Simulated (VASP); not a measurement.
# AlOs (Pm-3m) in VASP: further runs

AlOs is run at these levels: LDA; tasks: single point, relaxation of cell and atoms.

Everything below comes from runs of VASP 6.6.1. Logs are shortened: lines on timing, memory, paths and dates and some standing lists are left out, and cuts for length are marked.

### 1 The cell of the first run

It takes space group Pm-3m (No. 221, cubic). The conventional cell has a = 2.972 Å, b = 2.972 Å, c = 2.972 Å, α = 90.00°, β = 90.00°, γ = 90.00°. Within 3.4 Å of Al (site symmetry m-3m) lie 8 Os at 2.57 Å and 6 Al at 2.97 Å. Within 3.4 Å of Os (site symmetry m-3m) lie 8 Al at 2.57 Å and 6 Os at 2.97 Å.

### 2 Single point, LDA

INCAR

```
PREC = Accurate ; ENCUT = 520
EDIFF = 1E-6 ; ISMEAR = 1
SIGMA = 0.15 ; LREAL = False
LASPH = True ; NELM = 80
ALGO = Fast ; ISIF = 2
LWAVE = False ; LCHARG = False
GGA = CA ; NBANDS = 12
```

KPOINTS

```
Automatic mesh
0
Gamma
  12 12 12
```

POSCAR

```
AlOs
1.0
    2.9724303265      0.0000000000      0.0000000000
    0.0000000000      2.9724303265      0.0000000000
    0.0000000000      0.0000000000      2.9724303265
Al Os
1 1
Direct
    0.0000000000      0.0000000000      0.0000000000
    0.5000000000      0.5000000000      0.5000000000
```

Potentials or basis: VASP PAW LDA potentials, release 64 (Al, Os).

On the command line:

```
cat potpaw_LDA.64/Al/POTCAR potpaw_LDA.64/Os/POTCAR > POTCAR
mpirun -np 1 vasp_std > vasp.out
```

OUTCAR:

```text
PREC = Accurate
   ENCUT = 520
   EDIFF = 1E-6
   ISMEAR = 1
   LREAL = False
   LASPH = True
   NELM = 80
   ISIF = 2
   GGA = CA

 ion  position               nearest neighbor table
   1  0.000  0.000  0.000-   2 2.57   2 2.57   2 2.57   2 2.57   2 2.57   2 2.57   2 2.57   2 2.57

   2  0.500  0.500  0.500-   1 2.57   1 2.57   1 2.57   1 2.57   1 2.57   1 2.57   1 2.57   1 2.57

  LATTYP: Found a simple cubic cell.
 ALAT       =     2.9724303265

  Lattice vectors:

 A1 = (   2.9724303265,   0.0000000000,   0.0000000000)
 A2 = (   0.0000000000,   2.9724303265,   0.0000000000)
 A3 = (   0.0000000000,   0.0000000000,   2.9724303265)

Analysis of symmetry for initial positions (statically):
=====================================================================
 Subroutine PRICEL returns:
 Original cell was already a primitive cell.

 Routine SETGRP: Setting up the symmetry group for a
 simple cubic supercell.

 Subroutine GETGRP returns: Found 48 space group operations
 (whereof 48 operations were pure point group operations)
 out of a pool of 48 trial point group operations.

The static configuration has the point symmetry O_h .

Analysis of symmetry for dynamics (positions and initial velocities):
=====================================================================
 Subroutine PRICEL returns:
 Original cell was already a primitive cell.

 Routine SETGRP: Setting up the symmetry group for a
 simple cubic supercell.

 Subroutine GETGRP returns: Found 48 space group operations
 (whereof 48 operations were pure point group operations)
 out of a pool of 48 trial point group operations.

The dynamic configuration has the point symmetry O_h .

 Subroutine INISYM returns: Found 48 space group operations
 (whereof 48 operations are pure point group operations),
 and found     1 'primitive' translations

----------------------------------------------------------------------------------------

                                     Primitive cell

  volume of cell :      26.2624

  direct lattice vectors                    reciprocal lattice vectors
     2.972430327  0.000000000  0.000000000     0.336425043  0.000000000  0.000000000
     0.000000000  2.972430327  0.000000000     0.000000000  0.336425043  0.000000000
     0.000000000  0.000000000  2.972430327     0.000000000  0.000000000  0.336425043

  length of vectors
     2.972430327  2.972430327  2.972430327     0.336425043  0.336425043  0.336425043

  position of ions in fractional coordinates (direct lattice)
     0.000000000  0.000000000  0.000000000
     0.500000000  0.500000000  0.500000000

  ion indices of the primitive-cell ions
   primitive index   ion index
                 1           1
                 2           2

----------------------------------------------------------------------------------------

 KPOINTS: Automatic mesh

Automatic generation of k-mesh.
 Grid dimensions read from file:
 generate k-points for:   12   12   12

 Generating k-lattice:

  Cartesian coordinates                     Fractional coordinates (reciprocal lattice)
     0.028035420  0.000000000  0.000000000     0.083333333  0.000000000  0.000000000
     0.000000000  0.028035420  0.000000000     0.000000000  0.083333333  0.000000000
     0.000000000  0.000000000  0.028035420     0.000000000  0.000000000  0.083333333

  Length of vectors
     0.028035420  0.028035420  0.028035420

  Shift w.r.t. Gamma in fractional coordinates (k-lattice)
     0.000000000  0.000000000  0.000000000

 Subroutine IBZKPT returns following result:
 ===========================================

 Found     84 irreducible k-points:

 Following reciprocal coordinates:
            Coordinates               Weight
  0.000000  0.000000  0.000000      1.000000
  0.083333  0.000000  0.000000      6.000000
  0.166667  0.000000  0.000000      6.000000
  0.250000  0.000000  0.000000      6.000000
  0.333333  0.000000  0.000000      6.000000
  0.416667  0.000000  0.000000      6.000000
[... 16 lines left out ...]
  0.333333  0.333333  0.000000     12.000000
  0.416667  0.333333  0.000000     24.000000
 [... further k-points ...]
   k-points           NKPTS =     84   k-points in BZ     NKDIM =     84   number of bands    NBANDS=     12
   number of dos      NEDOS =    301   number of ions     NIONS =      2
   total plane-waves  NPLWV =  13824
   dimension x,y,z NGX =    24 NGY =   24 NGZ =   24
   dimension x,y,z NGXF=    48 NGYF=   48 NGZF=   48
   ions per type =               1   1
   NGX,Y,Z   is equivalent  to a cutoff of  13.42, 13.42, 13.42 a.u.
   NGXF,Y,Z  is equivalent  to a cutoff of  26.85, 26.85, 26.85 a.u.
 SYSTEM =  unknown system
   PREC   = accura    normal or accurate (medium, high low for compatibility)
   ISTART =      0    job   : 0-new  1-cont  2-samecut
   ICHARG =      2    charge: 1-file 2-atom 10-const
   ISPIN  =      1    spin polarized calculation?
   LNONCOLLINEAR =      F non collinear calculations
   LSORBIT =      F    spin-orbit coupling
   LASPH  =      T    aspherical Exc in radial PAW
   ENCUT  =  520.0 eV  38.22 Ry    6.18 a.u.   5.53  5.53  5.53*2*pi/ulx,y,z
   NELM   =     80;   NELMIN=  2; NELMDL= -5     # of ELM steps
   EDIFF  = 0.1E-05   stopping-criterion for ELM
   LREAL  =      F    real-space projection
   EDIFFG = 0.1E-04   stopping-criterion for IOM
   NSW    =      0    number of steps for IOM
   IBRION =     -1    ionic relax: 0-MD 1-quasi-New 2-CG
   NFREE  =      0    steps in history (QN), initial steepest desc. (CG)
   ISIF   =      2    stress and relaxation
   ISYM   =      2    0-nonsym 1-usesym 2-fastsym
   POTIM  = 0.5000    time-step for ionic-motion
   TEBEG  =    0.0;   TEEND  =   0.0 temperature during run
   PSTRESS=    0.0 pullay stress
   NELECT =      11.0000    total number of electrons
   NUPDOWN=      -1.0000    fix difference up-down
   EMIN   =  10.00;   EMAX   =-10.00  energy-range for DOS
   EFERMI =   0.00;   METHOD = LEGACY
   ISMEAR =     1;   SIGMA  =   0.15  broadening in eV -4-tet -1-fermi 0-gaus
   EFERMI_NEDOS =   21; number of points for ismear=-14 and -15
   IALGO  =     68    algorithm
   IMIX   =      4    mixing-type and parameters
     AMIX     =   0.40;   BMIX     =  1.00
     AMIX_MAG =   1.60;   BMIX_MAG =  1.00
  volume/ion in A,a.u.               =      13.13        88.61
  Fermi-wavevector in a.u.,A,eV,Ry     =   1.224881  2.314690 20.413290  1.500334
  Thomas-Fermi vector in A             =   2.359940
   LORBIT       =      0    0 simple, 1 ext, 2 COOP (PROOUT), +10 PAW based schemes
   GGA     = CA    functional components
   LHFCALC =     F    Hartree Fock is set to
   AEXX    =    0.0000 exact exchange contribution
   IVDW    =     0    specifies the selected vdW correction
   LEPSILON=     F    determine dielectric tensor
   LRPA    =     F    only Hartree local field effects (RPA)
 non-spin polarized calculation
 RMM-DIIS sequential band-by-band and
 Methfessel and Paxton  Order N= 1 SIGMA  =   0.15
  energy-cutoff  :      520.00
  volume of cell :       26.26
 maximum number of plane-waves:       739
 NGX is ok and might be reduce to    24
   NGX = 11   NGY = 11   NGZ = 11

 number of electron      11.0000002 magnetization

 Free energy of the ion-electron system (eV)
  ---------------------------------------------------
  ext. energy  EPLUGINS =         0.00000000
  ---------------------------------------------------
  free energy    TOTEN  =       -17.67230958 eV

  energy without entropy =      -17.67127727  energy(sigma->0) =      -17.67196548

 E-fermi :   9.1937     XC(G=0): -12.9074

 val. band max:        9.1872598106   @ k =   0.4167   0.2500   0.2500
 cond. band min:       9.1948666674   @ k =   0.3333   0.1667   0.0000
 fundamental gap:      0.0076068567
 Fermi energy:         9.1937333306

 k-point     1 :       0.0000    0.0000    0.0000
  band No.  band energies     occupation
      1      -1.8702      2.00000
      2       4.8530      2.00000
      3       4.8530      2.00000
      4       9.6107     -0.00061
      5       9.6107     -0.00061
      6       9.6107     -0.00061
      7      14.9053      0.00000
      8      14.9053      0.00000
      9      14.9053      0.00000
     10      20.9209      0.00000
     11      20.9209      0.00000
     12      22.7557      0.00000

 k-point     2 :       0.0833    0.0000    0.0000
  band No.  band energies     occupation
      1      -1.7244      2.00000
      2       4.9061      2.00000
      3       4.9134      2.00000
      4       9.3744     -0.07079
      5       9.3744     -0.07079
      6       9.6335     -0.00027
      7      14.2992      0.00000
      8      15.2357      0.00000
      9      15.2357      0.00000
     10      20.4689      0.00000
     11      21.2860      0.00000
     12      23.3093      0.00000

 k-point     3 :       0.1667    0.0000    0.0000
  band No.  band energies     occupation
      1      -1.2977      2.00000
      2       5.0322      2.00000
      3       5.0564      2.00000
      4       8.8286      2.00309
      5       8.8286      2.00309
      6       9.6964     -0.00002
      7      13.1129      0.00000
      8      16.0628      0.00000
      9      16.0628      0.00000
     10      19.4234      0.00000
     11      21.7039      0.00000
     12      25.0329      0.00000
[... 286 lines left out ...]
 k-point    23 :       0.3333    0.3333    0.0000
  band No.  band energies     occupation
      1       1.8830      2.00000
      2       4.3254      2.00000
      3       6.5424      2.00000
      4       7.1423      2.00000
      5       8.0093      2.00000
      6       8.2297      2.00000
      7      12.1876     -0.00000
      8      14.3550      0.00000
      9      17.9515      0.00000
     10      20.3978      0.00000
     11      21.8651      0.00000
     12      24.0290      0.00000

 k-point    24 :       0.4167    0.3333    0.0000
  band No.  band energies     occupation
      1       2.3843      2.00000
      2       4.1076      2.00000
      3       6.8129      2.00000
      4       7.2397      2.00000
      5       7.7872      2.00000
      6       8.2307      2.00000
      7      11.8419     -0.00000
      8      14.5141      0.00000
      9      17.4532      0.00000
     10      20.2736      0.00000
     11      21.4237      0.00000
     12      24.7551      0.00000

 [... further k-points ...]
[... 5 lines left out ...]
  --------------------------------------------------------------------------------------
  -------------------------------------------------------------------------------------
  Total        0.1366020      0.1366020      0.1366020      0.0000000     -0.0000000      0.0000000
  in kB        8.3335982      8.3335982      8.3335982      0.0000000     -0.0000000      0.0000000
  external PRESSURE =       8.3335982 kB  Pullay stress =       0.0000000 kB

 VOLUME and BASIS-vectors are now :
 -----------------------------------------------------------------------------
  energy-cutoff  :      520.00
  volume of cell :       26.26
      direct lattice vectors                 reciprocal lattice vectors
     2.972430327  0.000000000  0.000000000     0.336425043  0.000000000  0.000000000
     0.000000000  2.972430327  0.000000000     0.000000000  0.336425043  0.000000000
     0.000000000  0.000000000  2.972430327     0.000000000  0.000000000  0.336425043

 POSITION                                       TOTAL-FORCE (eV/Angst)
 -----------------------------------------------------------------------------------
      0.00000      0.00000      0.00000         0.000000      0.000000      0.000000
      1.48622      1.48622      1.48622         0.000000      0.000000      0.000000
 -----------------------------------------------------------------------------------
    total drift:                                0.000000     -0.000000     -0.000000

  FREE ENERGIE OF THE ION-ELECTRON SYSTEM (eV)
  ---------------------------------------------------
  free  energy   TOTEN  =       -17.6723095831 eV

  energy  without entropy=      -17.6712772688  energy(sigma->0) =      -17.67196548
```

It took 8 s on 1 thread of Intel Xeon 6975P-C (Granite Rapids), shared host; peak memory 0.15 GiB.

What came out:

```yaml
Free_energy: -17.6723 eV
Pressure: 0.8 GPa
```

Levels at points of the mesh, in eV from the Fermi level:
| k point | band 3 | band 4 | band 5 | band 6 | band 7 | band 8 | band 9 | band 10 |
| --- | --- | --- | --- | --- | --- | --- | --- | --- |
| (0.00, 0.00, 0.00) | -4.34 | 0.42 | 0.42 | 0.42 | 5.71 | 5.71 | 5.71 | 11.73 |
| (0.50, 0.00, 0.00) | -3.42 | -1.91 | -1.91 | 0.77 | 2.67 | 7.11 | 10.68 | 10.68 |
| (0.50, 0.50, 0.00) | -1.83 | -1.83 | -1.36 | -1.36 | 2.23 | 4.60 | 7.53 | 10.32 |
| (0.50, 0.50, 0.50) | -5.38 | 2.28 | 2.36 | 2.36 | 3.64 | 3.64 | 3.64 | 8.97 |

Caveat: spin-orbit coupling is left out, which moves the levels of the heavy elements.

(Continued in part 2 of 2.)
